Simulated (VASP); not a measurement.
# NaB2Pt6 (a cell with a defect) in VASP: notebook

Runs on NaB2Pt6 (a cell with a defect). Level: PBE. Tasks: single point.

All numbers are computed with VASP 6.6.1; they aren't measurements. Logs are shortened: lines on timing, memory, paths and dates and some standing lists are left out, and cuts for length are marked.

## 1. The crystal as given

The cell holds a defect, 9 atoms: a = 5.491 Å, b = 5.491 Å, c = 5.449 Å, α = 90.00°, β = 90.00°, γ = 60.00°.

## 2. Single point, PBE

The input, INCAR:

```
SYSTEM = NaB2Pt6
ALGO = Normal
EDIFF = 1E-7
ENCUT = 520
GGA = PE
ISIF = 2
ISMEAR = 0
LASPH = .TRUE.
LCHARG = .TRUE.
LELF = .TRUE.
LREAL = .FALSE.
LVHAR = .TRUE.
LWAVE = .FALSE.
NBANDS = 46
NELM = 60
PREC = Accurate
SIGMA = 0.1
```

The input, KPOINTS:

```
k-points
0
G
  3 3 3
  0 0 0
```

The input, POSCAR:

```
NaB2Pt6
1.0
    2.7455460000      4.7554220000      0.0000000000
   -2.7455460000      4.7554220000      0.0000000000
    0.0000000000      0.0000000000      5.4485260000
B Pt Na
2 6 1
Direct
    0.3362790587      0.3298857948      0.4985930140
    0.6696124621      0.6632191983      0.4985928304
    0.5029456553      0.4965523914      0.2419360759
    0.5029455783     -0.0034473213      0.2419360759
    0.0029452910      0.4965527556      0.2419362595
    0.0029453680      0.4965524684      0.7577621911
    0.5029451859     -0.0034473495      0.7577621911
    0.5029455501      0.4965522863      0.7577623746
    0.0029458374     -0.0034477907     -0.0861583481
```

Potentials or basis: VASP PAW PBE potentials, release 64 (B, Pt, Na_pv).

Run with:

```
> cat potpaw_PBE.64/B/POTCAR potpaw_PBE.64/Pt/POTCAR potpaw_PBE.64/Na_pv/POTCAR > POTCAR
> mpirun -np 1 vasp_std > vasp.out
```

OUTCAR:

```text
SYSTEM = NaB2Pt6
   EDIFF = 1E-7
   ENCUT = 520
   GGA = PE
   ISIF = 2
   ISMEAR = 0
   LASPH = .TRUE.
   LREAL = .FALSE.
   NELM = 60
   PREC = Accurate

 ion  position               nearest neighbor table
   1  0.336  0.330  0.499-   3 2.11   4 2.11   5 2.11   8 2.12   7 2.12   6 2.12
   2  0.670  0.663  0.499-   5 2.11   3 2.11   4 2.11   6 2.12   7 2.12   8 2.12
   3  0.503  0.497  0.242-   1 2.11   2 2.11   8 2.64   4 2.75   5 2.75   5 2.75   4 2.75   8 2.81

   4  0.503  0.997  0.242-   1 2.11   2 2.11   7 2.64   3 2.75   5 2.75   3 2.75   5 2.75   7 2.81

   5  0.003  0.497  0.242-   2 2.11   1 2.11   6 2.64   3 2.75   4 2.75   3 2.75   4 2.75   6 2.81

   6  0.003  0.497  0.758-   2 2.12   1 2.12   5 2.64   8 2.75   7 2.75   8 2.75   7 2.75   5 2.81
                             9 2.87   9 2.87
   7  0.503  0.997  0.758-   1 2.12   2 2.12   4 2.64   8 2.75   6 2.75   8 2.75   6 2.75   4 2.81
                             9 2.87   9 2.87
   8  0.503  0.497  0.758-   1 2.12   2 2.12   3 2.64   7 2.75   6 2.75   6 2.75   7 2.75   3 2.81
                             9 2.87   9 2.87
   9  0.003  0.997  0.914-   7 2.87   6 2.87   8 2.87   6 2.87   8 2.87   7 2.87

  LATTYP: Found a hexagonal cell.
 ALAT       =     5.4910892577
 C/A-ratio  =     0.9922486677

  Lattice vectors:

 A1 = (   2.7455460000,  -4.7554220000,   0.0000000000)
 A2 = (   2.7455460000,   4.7554220000,   0.0000000000)
 A3 = (   0.0000000000,   0.0000000000,   5.4485260000)

Analysis of symmetry for initial positions (statically):
=====================================================================
 Subroutine PRICEL returns:
 Original cell was already a primitive cell.

 Routine SETGRP: Setting up the symmetry group for a
 hexagonal supercell.

 Subroutine GETGRP returns: Found 12 space group operations
 (whereof  1 operations were pure point group operations)
 out of a pool of 24 trial point group operations.

The static configuration has the point symmetry C_1 .
 The point group associated with its full space group is C_6v.

Analysis of symmetry for dynamics (positions and initial velocities):
=====================================================================
 Subroutine PRICEL returns:
 Original cell was already a primitive cell.

 Routine SETGRP: Setting up the symmetry group for a
 hexagonal supercell.

 Subroutine GETGRP returns: Found 12 space group operations
 (whereof  1 operations were pure point group operations)
 out of a pool of 24 trial point group operations.

The dynamic configuration has the point symmetry C_1 .
 The point group associated with its full space group is C_6v.

 Subroutine INISYM returns: Found 12 space group operations
 (whereof  1 operations are pure point group operations),
 and found     1 'primitive' translations

----------------------------------------------------------------------------------------

                                     Primitive cell

  volume of cell :     142.2744

  direct lattice vectors                    reciprocal lattice vectors
     2.745546000  4.755422000  0.000000000     0.182113139  0.105143140  0.000000000
    -2.745546000  4.755422000  0.000000000    -0.182113139  0.105143140  0.000000000
     0.000000000  0.000000000  5.448526000     0.000000000  0.000000000  0.183535877

  length of vectors
     5.491089258  5.491089258  5.448526000     0.210286175  0.210286175  0.183535877

  position of ions in fractional coordinates (direct lattice)
     0.336279059  0.329885795  0.498593014
     0.669612462  0.663219198  0.498592830
     0.502945655  0.496552391  0.241936076
     0.502945578  0.996552679  0.241936076
     0.002945291  0.496552756  0.241936260
     0.002945368  0.496552468  0.757762191
     0.502945186  0.996552650  0.757762191
     0.502945550  0.496552286  0.757762375
     0.002945837  0.996552209  0.913841652

  ion indices of the primitive-cell ions
   primitive index   ion index
                 1           1
                 2           2
                 3           3
                 4           4
                 5           5
                 6           6
                 7           7
                 8           8
                 9           9

----------------------------------------------------------------------------------------

 KPOINTS: k-points

Automatic generation of k-mesh.
 Grid dimensions read from file:
 generate k-points for:    3    3    3

 Generating k-lattice:

  Cartesian coordinates                     Fractional coordinates (reciprocal lattice)
     0.060704380  0.035047713  0.000000000     0.333333333  0.000000000  0.000000000
    -0.060704380  0.035047713  0.000000000     0.000000000  0.333333333  0.000000000
     0.000000000  0.000000000  0.061178626     0.000000000  0.000000000  0.333333333

  Length of vectors
     0.070095392  0.070095392  0.061178626

  Shift w.r.t. Gamma in fractional coordinates (k-lattice)
     0.000000000  0.000000000  0.000000000

[... 35 lines left out ...]
   IBRION =     -1    ionic relax: 0-MD 1-quasi-New 2-CG
   NFREE  =      0    steps in history (QN), initial steepest desc. (CG)
   ISIF   =      2    stress and relaxation
   ISYM   =      2    0-nonsym 1-usesym 2-fastsym
   POTIM  = 0.5000    time-step for ionic-motion
   TEBEG  =    0.0;   TEEND  =   0.0 temperature during run
   PSTRESS=    0.0 pullay stress
   NELECT =      73.0000    total number of electrons
   NUPDOWN=      -1.0000    fix difference up-down
   EMIN   =  10.00;   EMAX   =-10.00  energy-range for DOS
   EFERMI =   0.00;   METHOD = LEGACY
   ISMEAR =     0;   SIGMA  =   0.10  broadening in eV -4-tet -1-fermi 0-gaus
   EFERMI_NEDOS =   21; number of points for ismear=-14 and -15
   IALGO  =     38    algorithm
   IMIX   =      4    mixing-type and parameters
     AMIX     =   0.40;   BMIX     =  1.00
     AMIX_MAG =   1.60;   BMIX_MAG =  1.00
  volume/ion in A,a.u.               =      15.81       106.68
  Fermi-wavevector in a.u.,A,eV,Ry     =   1.310610  2.476694 23.370712  1.717699
  Thomas-Fermi vector in A             =   2.441129
   LORBIT       =      0    0 simple, 1 ext, 2 COOP (PROOUT), +10 PAW based schemes
   GGA     = PE    functional components
   LHFCALC =     F    Hartree Fock is set to
   AEXX    =    0.0000 exact exchange contribution
   IVDW    =     0    specifies the selected vdW correction
   LEPSILON=     F    determine dielectric tensor
   LRPA    =     F    only Hartree local field effects (RPA)
 non-spin polarized calculation
 Gauss-broadening in eV      SIGMA  =   0.10
  energy-cutoff  :      520.00
  volume of cell :      142.27
 maximum number of plane-waves:      3838
 NGX is ok and might be reduce to    42
   NGX = 21   NGY = 21   NGZ = 21

 number of electron      73.0000005 magnetization

 Free energy of the ion-electron system (eV)
  ---------------------------------------------------
  ext. energy  EPLUGINS =         0.00000000
  ---------------------------------------------------
  free energy    TOTEN  =       -54.59982016 eV

  energy without entropy =      -54.59152395  energy(sigma->0) =      -54.59567206

 E-fermi :   7.3539     XC(G=0): -11.4824

 val. band max:        6.7400117105   @ k =   0.3333   0.0000   0.0000
 cond. band min:       7.3777306186   @ k =  -0.3333   0.3333   0.3333
 fundamental gap:      0.6377189081
 Fermi energy:         7.3539444180

 k-point     1 :       0.0000    0.0000    0.0000
  band No.  band energies     occupation
      1     -15.5854      2.00000
      2     -15.5854      2.00000
      3     -15.5846      2.00000
      4      -3.9679      2.00000
      5      -2.1243      2.00000
      6      -1.1651      2.00000
[... 38 lines left out ...]
     45      12.9563      0.00000
     46      12.9563      0.00000

 k-point     2 :       0.3333    0.0000    0.0000
  band No.  band energies     occupation
      1     -15.5885      2.00000
      2     -15.5864      2.00000
      3     -15.5837      2.00000
      4      -3.4160      2.00000
      5      -2.2306      2.00000
      6      -0.3997      2.00000
[... 188 lines left out ...]
 k-point     6 :      -0.3333    0.3333    0.3333
  band No.  band energies     occupation
      1     -15.5883      2.00000
      2     -15.5883      2.00000
      3     -15.5837      2.00000
      4      -2.5067      2.00000
      5      -2.5067      2.00000
      6       0.4628      2.00000
[... 38 lines left out ...]
     45      13.3596      0.00000
     46      14.0067      0.00000

------------------------ aborting loop because EDIFF is reached ----------------------------------------

  FORCE on cell =-STRESS in cart. coord.  units (eV):
  Direction    XX          YY          ZZ          XY          YZ          ZX
  --------------------------------------------------------------------------------------
  -------------------------------------------------------------------------------------
  Total        5.6357239      5.6357164      3.1880446      0.0000000      0.0000000      0.0000000
  in kB       63.4648828     63.4647983     35.9011334      0.0000000      0.0000000      0.0000000
  external PRESSURE =      54.2769382 kB  Pullay stress =       0.0000000 kB

 VOLUME and BASIS-vectors are now :
 -----------------------------------------------------------------------------
  energy-cutoff  :      520.00
  volume of cell :      142.27
      direct lattice vectors                 reciprocal lattice vectors
     2.745546000  4.755422000  0.000000000     0.182113139  0.105143140  0.000000000
    -2.745546000  4.755422000  0.000000000    -0.182113139  0.105143140  0.000000000
     0.000000000  0.000000000  5.448526000     0.000000000  0.000000000  0.183535877

 POSITION                                       TOTAL-FORCE (eV/Angst)
 -----------------------------------------------------------------------------------
      0.01755      3.16789      2.71660         0.000000      0.000000     -0.090289
      0.01755      6.33818      2.71660         0.000000      0.000000     -0.090289
      0.01755      4.75304      1.31819        -0.000000     -0.000000     -0.117968
     -1.35522      7.13075      1.31819        -0.000000     -0.000000     -0.117968
     -1.35522      2.37532      1.31820        -0.000000      0.000000     -0.117968
     -1.35522      2.37532      4.12869        -0.000000      0.000000     -0.034654
     -1.35522      7.13075      4.12869         0.000000     -0.000000     -0.034654
      0.01755      4.75303      4.12869         0.000000     -0.000000     -0.034654
     -2.72799      4.75304      4.97909        -0.000000      0.000000      0.638445
 -----------------------------------------------------------------------------------
    total drift:                                0.002998      0.000256      0.000963

  FREE ENERGIE OF THE ION-ELECTRON SYSTEM (eV)
  ---------------------------------------------------
  free  energy   TOTEN  =       -54.5998201633 eV

  energy  without entropy=      -54.5915239469  energy(sigma->0) =      -54.59567206
```

It took 30 s on 1 thread of Intel Xeon 6975P-C (Granite Rapids), shared host; peak memory 0.26 GiB.

What came out:

```yaml
Free_energy: -54.5998 eV
Pressure: 5.4 GPa
Largest_force: 0.638 eV/Å
Band_gap_on_the_k_mesh: none (metal or under the smearing width)
```

Forces on the atoms (eV/Å):
```
B    0.000  0.000 -0.090
B    0.000  0.000 -0.090
Pt   0.000  0.000 -0.118
Pt   0.000  0.000 -0.118
Pt   0.000  0.000 -0.118
Pt   0.000  0.000 -0.035
Pt   0.000  0.000 -0.035
Pt   0.000  0.000 -0.035
Na   0.000  0.000  0.638
```

Caveat: the k mesh is coarse (spacing up to 0.44 Å⁻¹), so the values aren't converged. Spin-orbit coupling is left out, which matters for the levels of Pt.

## 3. Single point, PBE

The input, INCAR:

```
PREC     = Accurate       # precision mode
ENCUT    = 520            # plane-wave cutoff, eV
EDIFF    = 1E-6           # SCF threshold, eV
ISMEAR   = 0              # smearing method
SIGMA    = 0.1            # smearing width, eV
LREAL    = False          # projectors in reciprocal space
LASPH    = True           # aspherical terms in the spheres
NELM     = 60             # most SCF steps
ALGO     = Normal         # electronic algorithm
ISIF     = 2              # what is computed and relaxed
LWAVE    = False          # write WAVECAR
LCHARG   = False          # write CHGCAR
GGA      = PE             # functional
NBANDS   = 46             # bands
```

The input, KPOINTS:

```
regular mesh
0
Gamma
  3 3 3
```

The input, POSCAR:

```
NaB2Pt6
1.0
    2.7455460000      4.7554220000      0.0000000000
   -2.7455460000      4.7554220000      0.0000000000
    0.0000000000      0.0000000000      5.4485260000
B Pt Na
2 6 1
Direct
    0.3361121125      0.3299461259      0.4978590540
    0.6694452287      0.6632796063      0.4978590540
    0.5027788912      0.4966125403      0.2421344782
    0.5027789194     -0.0033870673      0.2421344782
    0.0027784500      0.4966131918      0.2421344782
    0.0027784988      0.4966125121      0.7589516871
    0.5027787091     -0.0033872776      0.7589518707
    0.5027793324      0.4966118888      0.7589518707
    0.0027801660     -0.0033887345     -0.1715293274
```

Potentials or basis: VASP PAW PBE potentials, release 64 (B, Pt, Na_pv).

Run with:

```
> cat potpaw_PBE.64/B/POTCAR potpaw_PBE.64/Pt/POTCAR potpaw_PBE.64/Na_pv/POTCAR > POTCAR
> mpirun -np 1 vasp_std > vasp.out
```

Wall time 27 s (1 thread of Intel Xeon 6975P-C (Granite Rapids), shared host); peak memory 0.26 GiB.

It converged, with:

```
Free energy            : -54.2737 eV
Pressure               : 6.2 GPa
Largest force          : 0.628 eV/Å
Band gap on the k mesh : none (metal or under the smearing width)
```

Forces in eV/Å, atoms in the order of the input:
```
B    0.000  0.000 -0.086
B    0.000  0.000 -0.086
Pt   0.000  0.000 -0.114
Pt   0.000  0.000 -0.114
Pt   0.000  0.000 -0.114
Pt   0.000  0.000 -0.038
Pt   0.000  0.000 -0.038
Pt   0.000  0.000 -0.038
Na   0.000  0.000  0.628
```

Stress tensor (GPa, compression positive):
```
8.04 0.00 0.00
0.00 8.04 0.00
0.00 0.00 2.61
```

Levels at points of the mesh, in eV from the Fermi level:
| k point | band 33 | band 34 | band 35 | band 36 | band 37 | band 38 | band 39 | band 40 |
| --- | --- | --- | --- | --- | --- | --- | --- | --- |
| (0.00, 0.00, 0.00) | 0.10 | 0.20 | 0.20 | 0.41 | 0.52 | 0.52 | 0.89 | 0.89 |

Caveat: the k mesh is coarse (spacing up to 0.44 Å⁻¹), so the values aren't converged. Spin-orbit coupling is left out, which matters for the levels of Pt.

## 4. Single point, PBE

The input, INCAR:

```
PREC = Accurate ; ENCUT = 520
EDIFF = 1E-7 ; ISMEAR = 0
SIGMA = 0.1 ; LREAL = False
LASPH = True ; NELM = 60
ALGO = Fast ; ISIF = 2
LWAVE = False ; LCHARG = True
GGA = PE ; LELF = True
LVHAR = True ; NBANDS = 46
```

The input, KPOINTS:

```
Automatic mesh
0
Gamma
  3 3 3
```

The input, POSCAR:

```
NaB2Pt6
1.0
    2.7455460000      4.7554220000      0.0000000000
   -2.7455460000      4.7554220000      0.0000000000
    0.0000000000      0.0000000000      5.4485260000
B Pt Na
2 6 1
Direct
    0.3359452433      0.3300061696      0.4970744381
    0.6692784646      0.6633397552      0.4970744381
    0.5026123093      0.4966725071      0.2419615874
    0.5026123374     -0.0033271005      0.2419615874
    0.0026116859      0.4966733407      0.2419615874
    0.0026119169      0.4966724789      0.7605392725
    0.5026120502     -0.0033270235      0.7605394560
    0.5026130095      0.4966713863      0.7605394560
    0.0026138713     -0.0033288446     -0.2568793835
```

Run with:

```
> cat potpaw_PBE.64/B/POTCAR potpaw_PBE.64/Pt/POTCAR potpaw_PBE.64/Na_pv/POTCAR > POTCAR
> mpirun -np 1 vasp_std > vasp.out
```

Wall time 35 s (1 thread of Intel Xeon 6975P-C (Granite Rapids), shared host); peak memory 0.26 GiB.

It converged, with:

| Quantity | Value |
| --- | --- |
| Free energy | -54.1169 eV |
| Pressure | 6.4 GPa |
| Largest force | 0.034 eV/Å |
| Band gap on the k mesh | none (metal or under the smearing width) |

Forces in eV/Å, atoms in the order of the input:
```
B    0.000  0.000  0.022
B    0.000  0.000  0.022
Pt   0.000  0.000 -0.034
Pt   0.000  0.000 -0.034
Pt   0.000  0.000 -0.034
Pt   0.000  0.000  0.022
Pt   0.000  0.000  0.022
Pt   0.000  0.000  0.022
Na   0.000  0.000 -0.008
```

Stress tensor (GPa, compression positive):
```
8.59 0.00 0.00
0.00 8.59 0.00
0.00 0.00 2.06
```

Levels at points of the mesh, in eV from the Fermi level:
```
           k point  band 32  band 33  band 34  band 35  band 36  band 37  band 38  band 39  band 40  band 41
(0.00, 0.00, 0.00)    -0.73     0.09     0.18     0.18     0.41     0.51     0.51     0.84     0.84     0.96
```

Caveat: the k mesh is coarse (spacing up to 0.44 Å⁻¹), so the values aren't converged.

## 5. Single point, PBE

The input, INCAR:

```
PREC     = Accurate       # precision mode
ENCUT    = 520            # plane-wave cutoff, eV
EDIFF    = 1E-6           # SCF threshold, eV
ISMEAR   = 0              # smearing method
SIGMA    = 0.1            # smearing width, eV
LREAL    = F              # projectors in reciprocal space
LASPH    = T              # aspherical terms in the spheres
NELM     = 100            # most SCF steps
ALGO     = Normal         # electronic algorithm
ISIF     = 2              # what is computed and relaxed
LWAVE    = F              # write WAVECAR
LCHARG   = F              # write CHGCAR
GGA      = PE             # functional
NBANDS   = 46             # bands
```

KPOINTS is that of step 4.

The input, POSCAR:

```
NaB2Pt6
1.0
    2.7455460000      4.7554220000      0.0000000000
   -2.7455460000      4.7554220000      0.0000000000
    0.0000000000      0.0000000000      5.4485260000
B Pt Na
2 6 1
Direct
    0.3357789486      0.3300660595      0.4971900657
    0.6691123521      0.6633994629      0.4971896986
    0.5024457273      0.4967324739      0.2409530578
    0.5024456503     -0.0032672388      0.2409530578
    0.0024453631      0.4967328381      0.2409530578
    0.0024456222      0.4967323688      0.7609663604
    0.5024455452     -0.0032673440      0.7609665440
    0.5024459864      0.4967320045      0.7609665440
    0.0024462736     -0.0032680724     -0.3380409674
```

Run with:

```
> cat potpaw_PBE.64/B/POTCAR potpaw_PBE.64/Pt/POTCAR potpaw_PBE.64/Na_pv/POTCAR > POTCAR
> mpirun -np 1 vasp_std > vasp.out
```

Run time: 27 s. Hardware: 1 thread of Intel Xeon 6975P-C (Granite Rapids), shared host; peak memory 0.26 GiB.

It converged, with:

```
Free energy            : -54.2520 eV
Pressure               : 5.7 GPa
Largest force          : 0.533 eV/Å
Band gap on the k mesh : none (metal or under the smearing width)
```

Forces on the atoms (eV/Å):
```
B    0.000  0.000  0.032
B    0.000  0.000  0.032
Pt   0.000  0.000  0.064
Pt   0.000  0.000  0.064
Pt   0.000  0.000  0.064
Pt   0.000  0.000  0.092
Pt   0.000  0.000  0.092
Pt   0.000  0.000  0.092
Na   0.000  0.000 -0.533
```

Stress tensor (GPa, compression positive):
```
7.39 0.00 0.00
0.00 7.39 0.00
0.00 0.00 2.33
```

Levels at points of the mesh, in eV from the Fermi level:
```
           k point  band 34  band 35  band 36  band 37  band 38  band 39
(0.00, 0.00, 0.00)     0.18     0.18     0.39     0.51     0.51     0.78
```

Caveat: the k mesh is coarse (spacing up to 0.44 Å⁻¹), so the values aren't converged. The run has no spin-orbit coupling, so splittings on Pt are missing.
